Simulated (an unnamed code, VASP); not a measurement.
**KZnF3: VASP beside the unnamed code**

Aim: how closely do two programs agree when they are given the same cell, functional and k mesh?

Program: the unnamed code. Level of theory: plane waves, with VASP 6.6.1 beside it; single point at PBE. Results are calculated unless marked as measured.

## (1) The structure

The structure is cubic, space group Pm-3m (No. 221). The conventional cell has a = 4.050 Å, b = 4.050 Å, c = 4.050 Å, α = 90.00°, β = 90.00°, γ = 90.00°. Nearest to Zn lie 6 F at 2.02 Å. Nearest to K lie 12 F at 2.86 Å. Nearest to F lie 2 Zn at 2.02 to 2.03 Å and 4 K at 2.86 Å. Farther neighbours and most contacts between anions are not listed.

## (2) the unnamed code: single point, PBE

The unnamed code runs on its default PAW (the set named soft_2) files.

With cell and atoms fixed, the geometry can't cause a difference; cores, projectors, grids and the points listed under the comparison can.

input.yaml reads:

```yaml
crystal:
  lattice:
    - [8.1, 0.0, 0.0]
    - [0.0, 8.1, 0.0]
    - [0.0, 0.0, 8.1]
  atoms:
    - { symbol: Zn, position: [0.25, 0.25, 0.25] }
    - { symbol: Zn, position: [0.25, 0.25, 0.75] }
    - { symbol: Zn, position: [0.25, 0.75, 0.25] }
    - { symbol: Zn, position: [0.25, 0.75, 0.75] }
    - { symbol: Zn, position: [0.75, 0.25, 0.25] }
    - { symbol: Zn, position: [0.75, 0.25, 0.75] }
    - { symbol: Zn, position: [0.75, 0.75, 0.25] }
    - { symbol: Zn, position: [0.75, 0.75, 0.75] }
    - { symbol: K, position: [0.0, 0.0, 0.0] }
    - { symbol: K, position: [0.0, 0.0, 0.5] }
    - { symbol: K, position: [0.0, 0.5, 0.0] }
    - { symbol: K, position: [0.0, 0.5, 0.5] }
    - { symbol: K, position: [0.5, 0.0, 0.0] }
    - { symbol: K, position: [0.5, 0.0, 0.5] }
    - { symbol: K, position: [0.5, 0.5, 0.0] }
    - { symbol: K, position: [0.5, 0.5, 0.5] }
    - { symbol: F, position: [0.25, 0.25, 0.0] }
    - { symbol: F, position: [0.25, 0.25, 0.5] }
    - { symbol: F, position: [0.25, 0.75, 0.0] }
    - { symbol: F, position: [0.25, 0.75, 0.5] }
    - { symbol: F, position: [0.75, 0.25, 0.0] }
    - { symbol: F, position: [0.75, 0.25, 0.5] }
    - { symbol: F, position: [0.75, 0.75, 0.0] }
    - { symbol: F, position: [0.75, 0.75, 0.5] }
    - { symbol: F, position: [0.0, 0.25, 0.25] }
    - { symbol: F, position: [0.0, 0.25, 0.75] }
    - { symbol: F, position: [0.0, 0.75, 0.25] }
    - { symbol: F, position: [0.0, 0.75, 0.75] }
    - { symbol: F, position: [0.5, 0.25, 0.25] }
    - { symbol: F, position: [0.5, 0.25, 0.75] }
    - { symbol: F, position: [0.5, 0.75, 0.25] }
    - { symbol: F, position: [0.5, 0.75, 0.75] }
    - { symbol: F, position: [0.25, 0.0, 0.25] }
    - { symbol: F, position: [0.25, 0.0, 0.75] }
    - { symbol: F, position: [0.25, 0.5, 0.25] }
    - { symbol: F, position: [0.25, 0.5, 0.75] }
    - { symbol: F, position: [0.75, 0.0, 0.25] }
    - { symbol: F, position: [0.75, 0.0, 0.75] }
    - { symbol: F, position: [0.75, 0.5, 0.25] }
    - { symbol: F, position: [0.75, 0.5, 0.75] }
hamiltonian:
  xc: pbe
  pseudopotentials: { kind: paw }
kpoints:
  mp_grid: { grid: [3, 3, 3] }
scf:
  occupations: { method: gaussian, width: 0.05 }
  n_extra_bands: 14
output:
  forces: true
  stress: true
  eigenvalues: true
  write_density: true
  write_potential: true
  elf: true
  volumetric_format: npy
```

Started as:

```bash
$ dft run input.yaml --threads 4 --pin off --max-ram 18432MiB --backend cpu --events-out ev --progress --plain --runs-dir out
```

Numbers of over 12 decimals in the logs are rounded to 6 here.

The program printed:

```text
scf.n_extra_bands = 14 over 168 filled bands (N_el = 336.0): the run solves 182 bands
Engine: dft, aarch64-unknown-linux-gnu
Pseudopotentials: kind: paw
Pseudopotential: Zn, paw, valence charge 12, recommended cutoff 420 eV (normal), Zn.paw
Pseudopotential: K, paw, valence charge 9, recommended cutoff 420 eV (normal), K.paw
Pseudopotential: F, paw, valence charge 7, recommended cutoff 420 eV (normal), F.paw
Functional definition: PBE
  parameter kappa = 0.804
  parameter beta = 0.066725
  exchange = pbe_x(kappa = kappa, mu = beta*pi^2/3)
  correlation = pbe_c(beta = beta)
Crystal: 40 atoms, lattice volume = 531.441 Å³
Basis set: ecut = 420 eV, 10395 PW (Γ), exchange–correlation on 120×120×120 points (8 copies of the dense FFT grid, shifted against one another)
Bands: 182, of which v1, the nominal top of the filled ones, is band 168 counted from 1 (167 counted from 0)
Symmetry: 384 space group operations
Space group: Pm-3m (ITA 221), of the structure as read, at distance tolerance 8.1e-5 Å
k-points: 4 of 27
Non-local potential: Zn, projectors of the file, l = 0: 2, l = 1: 2, l = 2: 3, l = 3: 1
Non-local potential: K, projectors of the file, l = 0: 3, l = 1: 2, l = 2: 2
Non-local potential: F, projectors of the file, l = 0: 2, l = 1: 2, l = 2: 1
PAW form: soft (Blöchl's): semilocal exchange-correlation on the pseudo side does not see the compensation charge
PAW one-centre angular grid: Zn, 590 points (default); XC on 64 Gauss nodes
PAW one-centre angular grid: K, 110 points (default); XC on 64 Gauss nodes
PAW one-centre angular grid: F, 110 points (default); XC on 64 Gauss nodes
Initial density: superposition of atomic densities (neutral atoms: chi_scale 0, normalization atom), corrected by the library's trained network
Initial wavefunctions: pseudopotential atomic-orbital guess
Functional: x = pbe(κ = 0.804, μ = 0.219515), c = pbe(β = 0.066725)
SCF iter   1: F=—  HF=-58290.056919 eV  |F-HF|=—  |Δ(HF+E_count)|=         —  Δρ=5.61e-4  dr2=9.93e-4  ethr=1.77e-3  ⟨swp⟩=6.2  Hψ=3265  notcnv=0  defer=1
preconditioner: auto → Resta (q_TF=auto, 2.528 Å⁻¹)  ε∞=4.6  [insulator: Δε(μ)=3.853 eV  Ē_g=15.520 eV  σ=0.050 eV  W_gap=1.00  n_scr=146 (ndim 8)  ℏωp=29.5 eV  f_vac=0.047  D(μ)=0.00/eV (n_scr^D=0)  ε∞_Penn≈4.6]
SCF iter   2: F=—  HF=-58290.057553 eV  |F-HF|=—  |Δ(HF+E_count)|=   6.34e-4  Δρ=2.85e-4  dr2=2.65e-4  ethr=2.96e-7  ⟨swp⟩=2.0  Hψ=1568  notcnv=0  defer=7
SCF iter   3: F=—  HF=-58290.058612 eV  |F-HF|=—  |Δ(HF+E_count)|=   1.06e-3  Δρ=7.69e-5  dr2=5.44e-5  ethr=7.90e-8  ⟨swp⟩=2.0  Hψ=1166  notcnv=0  defer=7
SCF iter   4: F=—  HF=-58290.060956 eV  |F-HF|=—  |Δ(HF+E_count)|=   2.34e-3  Δρ=5.11e-5  dr2=7.91e-6  ethr=1.62e-8  ⟨swp⟩=2.0  Hψ=1336  notcnv=0  defer=7
SCF iter   5: F=—  HF=-58290.060961 eV  |F-HF|=—  |Δ(HF+E_count)|=   4.73e-6  Δρ=1.82e-5  dr2=1.54e-6  ethr=2.35e-9  ⟨swp⟩=2.0  Hψ=1140  notcnv=0  defer=7
SCF iter   6: F=—  HF=-58290.060961 eV  |F-HF|=—  |Δ(HF+E_count)|=   4.32e-7  Δρ=7.85e-6  dr2=2.04e-7  ethr=4.59e-10  ⟨swp⟩=2.0  Hψ=1240  notcnv=0  defer=7
SCF iter   7: F=-58290.060961 eV  HF=-58290.060961 eV  |F-HF|=1.06e-8  |Δ(HF+E_count)|=   2.53e-8  Δρ=2.00e-6  dr2=1.51e-8  ethr=2.98e-11  ⟨swp⟩=11.8  Hψ=5260  notcnv=0
SCF 1 converged in 7 iterations: F = -58290.060961 eV  dr2 = 1.51e-8
  greatest PAW one-centre occupation: 0.994 electrons in one spin orbital (limit 2), on the Zn atom at site 7 (counted from 0), in its partial waves of l = 2
SCF converged after 7 iterations
Free energy (F): -58290.060961 eV
Harris-Foulkes:  -58290.060961 eV  (|F-HF|=1.06e-8)
Internal energy: -58290.060961 eV  (E = F + TS)
E sigma→0 (E₀):  -58290.060961 eV
Fermi energy:    6.152508 eV
--- Per-component energies (eV) ---
  E_band       = -1193.432161
  E_kinetic    = 8056.032882
  E_local      = -32439.802946  (includes V_loc(G=0)·N_el)
  E_nonlocal   = 6863.588184
  E_hartree    = 12816.727543
  E_xc         = -4090.020170
  E_vxc        = -4185.903840  (∫ρ·V_xc dr)
  E_paw        = -25767.479425  (= ΣΔE_a)
  E_vpaw       = -5120.854622  (= ΣTr[D̂ρ^β])
  E_aug_tail   = 0.046467  (compensation charges beyond the density's cutoff)
  E_ewald      = -23729.153495
  E_smearing   = -0.000000  (= −TS)
  E_closure    = -0.000000  (closes the sum)
  Σ components = -58290.060961   (vs F -58290.060961, Δ=0.00e0)
--- Forces (eV/Å), atoms counted from 1 ---
  atom   1  Zn     0.00000000    -0.00000000     0.00000000
  atom   2  Zn     0.00000000    -0.00000000     0.00000000
  atom   3  Zn     0.00000000    -0.00000000     0.00000000
  atom   4  Zn     0.00000000    -0.00000000     0.00000000
  atom   5  Zn     0.00000000    -0.00000000     0.00000000
  atom   6  Zn     0.00000000    -0.00000000     0.00000000
  atom   7  Zn     0.00000000    -0.00000000     0.00000000
  atom   8  Zn     0.00000000    -0.00000000    -0.00000000
  atom   9  K     -0.00000000    -0.00000000    -0.00000000
  atom  10  K      0.00000000    -0.00000000    -0.00000000
  atom  11  K      0.00000000    -0.00000000    -0.00000000
  atom  12  K      0.00000000    -0.00000000    -0.00000000
  atom  13  K      0.00000000     0.00000000    -0.00000000
  atom  14  K      0.00000000    -0.00000000    -0.00000000
  atom  15  K      0.00000000    -0.00000000     0.00000000
  atom  16  K      0.00000000    -0.00000000    -0.00000000
  atom  17  F      0.00000000    -0.00000000     0.00000000
  atom  18  F      0.00000000    -0.00000000    -0.00000000
  atom  19  F     -0.00000000    -0.00000000     0.00000000
  atom  20  F      0.00000000    -0.00000000     0.00000000
  atom  21  F      0.00000000    -0.00000000     0.00000000
  atom  22  F      0.00000000    -0.00000000    -0.00000000
  atom  23  F      0.00000000    -0.00000000    -0.00000000
  atom  24  F     -0.00000000    -0.00000000     0.00000000
[...]
atom  33  F     -0.00000000    -0.00000000     0.00000000
  atom  34  F     -0.00000000     0.00000000    -0.00000000
  atom  35  F      0.00000000    -0.00000000     0.00000000
  atom  36  F      0.00000000    -0.00000000    -0.00000000
  atom  37  F      0.00000000    -0.00000000     0.00000000
  atom  38  F      0.00000000     0.00000000    -0.00000000
  atom  39  F     -0.00000000    -0.00000000     0.00000000
  atom  40  F      0.00000000    -0.00000000     0.00000000
  max |Σ_I F_I| component: 1.12e-27 eV/Å
--- Stress (GPa, compression-positive) ---
        4.553224       0.000000      -0.000000
        0.000000       4.553224       0.000000
       -0.000000      -0.000000       4.553224
  P = ⅓ Tr σ = 4.5532 GPa (45.532 kbar)
--- Band table (eV) ---
  k-point 0: bands = [... 164 lower, 4.2182, 4.2182, 4.2208, 4.2208, 8.0832, 10.8458, 10.8458, 10.8458, ... 10 higher]
  k-point 1: bands = [... 164 lower, 3.9225, 3.9225, 4.2192, 4.2203, 8.6191, 9.8896, 11.1072, 11.1072, ... 10 higher]
  k-point 2: bands = [... 164 lower, 3.6890, 3.9230, 3.9230, 3.9923, 9.0748, 10.2151, 10.2151, 11.0885, ... 10 higher]
  k-point 3: bands = [... 164 lower, 3.6509, 3.6787, 3.6787, 3.6787, 9.4682, 10.4925, 10.4925, 10.4925, ... 10 higher]
```

Run time: 14 s. Hardware: 4 threads of Arm Neoverse V1, shared host; peak memory 2 GiB.

The run ends at a pressure of 4.55 GPa.

## (3) VASP: single point, PBE

The same cell, functional, mesh and smearing now go to VASP, with its own data sets and cutoff.

Lines of VASP's logs that name or quote its potential files are left out.

INCAR reads:

```
SYSTEM = KZnF3
PREC = Accurate
ENCUT = 400
EDIFF = 1E-06
NELM = 100
ISMEAR = 0
SIGMA = 0.05
LREAL = Auto
ALGO = Normal
GGA = PE
LWAVE = .FALSE.
LCHARG = .FALSE.
NCORE = 8
ICORELEVEL = 1
```

POSCAR reads:

```
KZnF3
1.0
    8.1000000000      0.0000000000      0.0000000000
    0.0000000000      8.1000000000      0.0000000000
    0.0000000000      0.0000000000      8.1000000000
Zn Zn K F
1 7 8 24
Direct
    0.2500000000      0.2500000000      0.2500000000
    0.2500000000      0.2500000000      0.7500000000
    0.2500000000      0.7500000000      0.2500000000
    0.2500000000      0.7500000000      0.7500000000
    0.7500000000      0.2500000000      0.2500000000
    0.7500000000      0.2500000000      0.7500000000
    0.7500000000      0.7500000000      0.2500000000
    0.7500000000      0.7500000000      0.7500000000
    0.0000000000      0.0000000000      0.0000000000
    0.0000000000      0.0000000000      0.5000000000
    0.0000000000      0.5000000000      0.0000000000
    0.0000000000      0.5000000000      0.5000000000
    0.5000000000      0.0000000000      0.0000000000
    0.5000000000      0.0000000000      0.5000000000
    0.5000000000      0.5000000000      0.0000000000
    0.5000000000      0.5000000000      0.5000000000
    0.2500000000      0.2500000000      0.0000000000
    0.2500000000      0.2500000000      0.5000000000
    0.2500000000      0.7500000000      0.0000000000
    0.2500000000      0.7500000000      0.5000000000
    0.7500000000      0.2500000000      0.0000000000
    0.7500000000      0.2500000000      0.5000000000
    0.7500000000      0.7500000000      0.0000000000
    0.7500000000      0.7500000000      0.5000000000
    0.0000000000      0.2500000000      0.2500000000
    0.0000000000      0.2500000000      0.7500000000
    0.0000000000      0.7500000000      0.2500000000
    0.0000000000      0.7500000000      0.7500000000
    0.5000000000      0.2500000000      0.2500000000
    0.5000000000      0.2500000000      0.7500000000
    0.5000000000      0.7500000000      0.2500000000
    0.5000000000      0.7500000000      0.7500000000
    0.2500000000      0.0000000000      0.2500000000
    0.2500000000      0.0000000000      0.7500000000
    0.2500000000      0.5000000000      0.2500000000
    0.2500000000      0.5000000000      0.7500000000
    0.7500000000      0.0000000000      0.2500000000
    0.7500000000      0.0000000000      0.7500000000
    0.7500000000      0.5000000000      0.2500000000
    0.7500000000      0.5000000000      0.7500000000
```

KPOINTS reads:

```
Automatic mesh
0
Gamma
3 3 3
0 0 0
```

PAW data sets: Zn, Zn, K_sv and F (PBE family, release 64).

Started as:

```bash
$ mpirun -np 8 vasp_std
```

The program printed:

```text
[banner, memory and clock lines left out]
running    8 mpi-ranks, on    1 nodes
[...]
|                                                                             |
|           W    W    AA    RRRRR   N    N  II  N    N   GGGG   !!!           |
|           W    W   A  A   R    R  NN   N  II  NN   N  G    G  !!!           |
|           W    W  A    A  R    R  N N  N  II  N N  N  G       !!!           |
|           W WW W  AAAAAA  RRRRR   N  N N  II  N  N N  G  GGG   !            |
|           WW  WW  A    A  R   R   N   NN  II  N   NN  G    G                |
|           W    W  A    A  R    R  N    N  II  N    N   GGGG   !!!           |
|                                                                             |
|     For optimal performance we recommend to set                             |
|       NCORE = 2 up to number-of-cores-per-socket                            |
|     NCORE specifies how many cores store one orbital (NPAR=cpu/NCORE).      |
|     This setting can greatly improve the performance of VASP for DFT.       |
|     The default, NCORE=1 might be grossly inefficient on modern             |
|     multi-core architectures or massively parallel machines. Do your        |
|     Unfortunately you need to use the default for GW and RPA                |
|     calculations (for HF NCORE is supported but not extensively tested      |
|     yet).                                                                   |
|                                                                             |

 LDA part: xc-table for (Slater+PW92), standard interpolation
 POSCAR, INCAR and KPOINTS ok, starting setup
[...]
entering main loop
       N       E                     dE             d eps       ncg     rms          rms(c)
DAV:   1     0.447504314364E+04    0.44750E+04   -0.13496E+05  1608   0.167E+03
DAV:   2     0.549784261809E+03   -0.39253E+04   -0.37210E+04  1728   0.514E+02
DAV:   3    -0.133376283563E+03   -0.68316E+03   -0.67433E+03  1747   0.222E+02
DAV:   4    -0.178326405166E+03   -0.44950E+02   -0.44685E+02  1936   0.584E+01
[...]
DAV:  16    -0.162583884098E+03   -0.24660E-04   -0.12915E-04  1792   0.359E-02    0.220E-02
DAV:  17    -0.162583877338E+03    0.67595E-05   -0.26857E-05  1888   0.149E-02    0.543E-03
DAV:  18    -0.162583877144E+03    0.19428E-06   -0.14093E-06  1224   0.417E-03
   1 F= -.16258388E+03 E0= -.16258388E+03  d E =-.142400E-16
```

OUTCAR, selected parts (step 3):

```text
  Total      -11.0746903    -11.0746903    -11.0746903     -0.0000000      0.0000000      0.0000000
  in kB      -33.3877471    -33.3877471    -33.3877471     -0.0000000      0.0000000      0.0000000
  external PRESSURE =     -33.3877471 kB  Pullay stress =       0.0000000 kB

 POSITION                                       TOTAL-FORCE (eV/Angst)
 -----------------------------------------------------------------------------------
      2.02500      2.02500      2.02500         0.000000      0.000000      0.000000
      2.02500      2.02500      6.07500         0.000000      0.000000      0.000000
      2.02500      6.07500      2.02500         0.000000      0.000000      0.000000
      2.02500      6.07500      6.07500         0.000000      0.000000      0.000000
      6.07500      2.02500      2.02500         0.000000      0.000000      0.000000
      6.07500      2.02500      6.07500         0.000000      0.000000      0.000000
      6.07500      6.07500      2.02500         0.000000      0.000000      0.000000
      6.07500      6.07500      6.07500         0.000000      0.000000      0.000000
      0.00000      0.00000      0.00000        -0.000001     -0.000001     -0.000001
      0.00000      0.00000      4.05000        -0.000001     -0.000001      0.000001
      0.00000      4.05000      0.00000        -0.000001      0.000001     -0.000001
      0.00000      4.05000      4.05000        -0.000001      0.000001      0.000001
      4.05000      0.00000      0.00000         0.000001     -0.000001     -0.000001
      4.05000      0.00000      4.05000         0.000001     -0.000001      0.000001
[...]
-----------------------------------------------------------------------------------
    total drift:                               -0.000000      0.000000     -0.000000

  FREE ENERGIE OF THE ION-ELECTRON SYSTEM (eV)
  ---------------------------------------------------
  free  energy   TOTEN  =      -162.5838771441 eV

  energy  without entropy=     -162.5838771441  energy(sigma->0) =     -162.58387714

[... 3 further parts left out ...]
[key lines of the parts left out:]
E-fermi :  -0.4842
```

These are scalar-relativistic Kohn-Sham levels of the ground state, with no core hole, so they are not binding energies.

## (4) Differences

Known differences besides the PAW data sets themselves: the cutoff is 420 eV in the unnamed code and 400 eV in VASP (PREC = Accurate, projectors in real space); VASP leaves aspherical gradient terms in its spheres out (LASPH is not set), the unnamed code keeps them. Total energies have different zeros and are not compared.

Both answers:

```
              quantity  unnamed  VASP  difference
        pressure (GPa)    4.55  -3.34       +7.89
gap on the k mesh (eV)   3.862  3.811      +0.052
```

The unnamed code's pressure holds a Pulay correction of 0.61 GPa; VASP's holds none.

## (5) What moves the difference

The difference is large enough to ask for its cause, so further runs change the set-up of one program at a time, as the table lists.

```
                                        run  difference in pressure (GPa)
                                   as above                           7.9
norm-conserving potentials (cutoff 1320 eV)                           7.7
```

The further unnamed-code run took 67 s on 4 threads of Arm Neoverse V1, shared host.

## (6) Results

| Quantity | Value |
| --- | --- |
| difference in pressure (single point, PBE) | 7.9 GPa |
| difference in gap on the k mesh (single point, PBE) | 0.052 eV |

The difference in pressure is 7.9 GPa (single point, PBE), beyond the 1 GPa picked in this series as the mark of a large difference. For single point, PBE: no further run halves the difference in pressure; only the unnamed code's side was varied. 1 further run on this material is not shown. Differences of this kind measure data sets and numerical settings, not the functional's error against experiment.

[Lines on the potential files, build, host, timing and source positions are cut from VASP's logs without a mark.]

[Logs are printed without paths, hosts, clocks, repeated set-up lines and the standing remarks that a program may print on its own settings, such as how far it seeks lower states.]

[Hosts, paths, dates, database ids (printed as entryN), source tags and the programs' standing remarks are cut or masked in the printed files.]
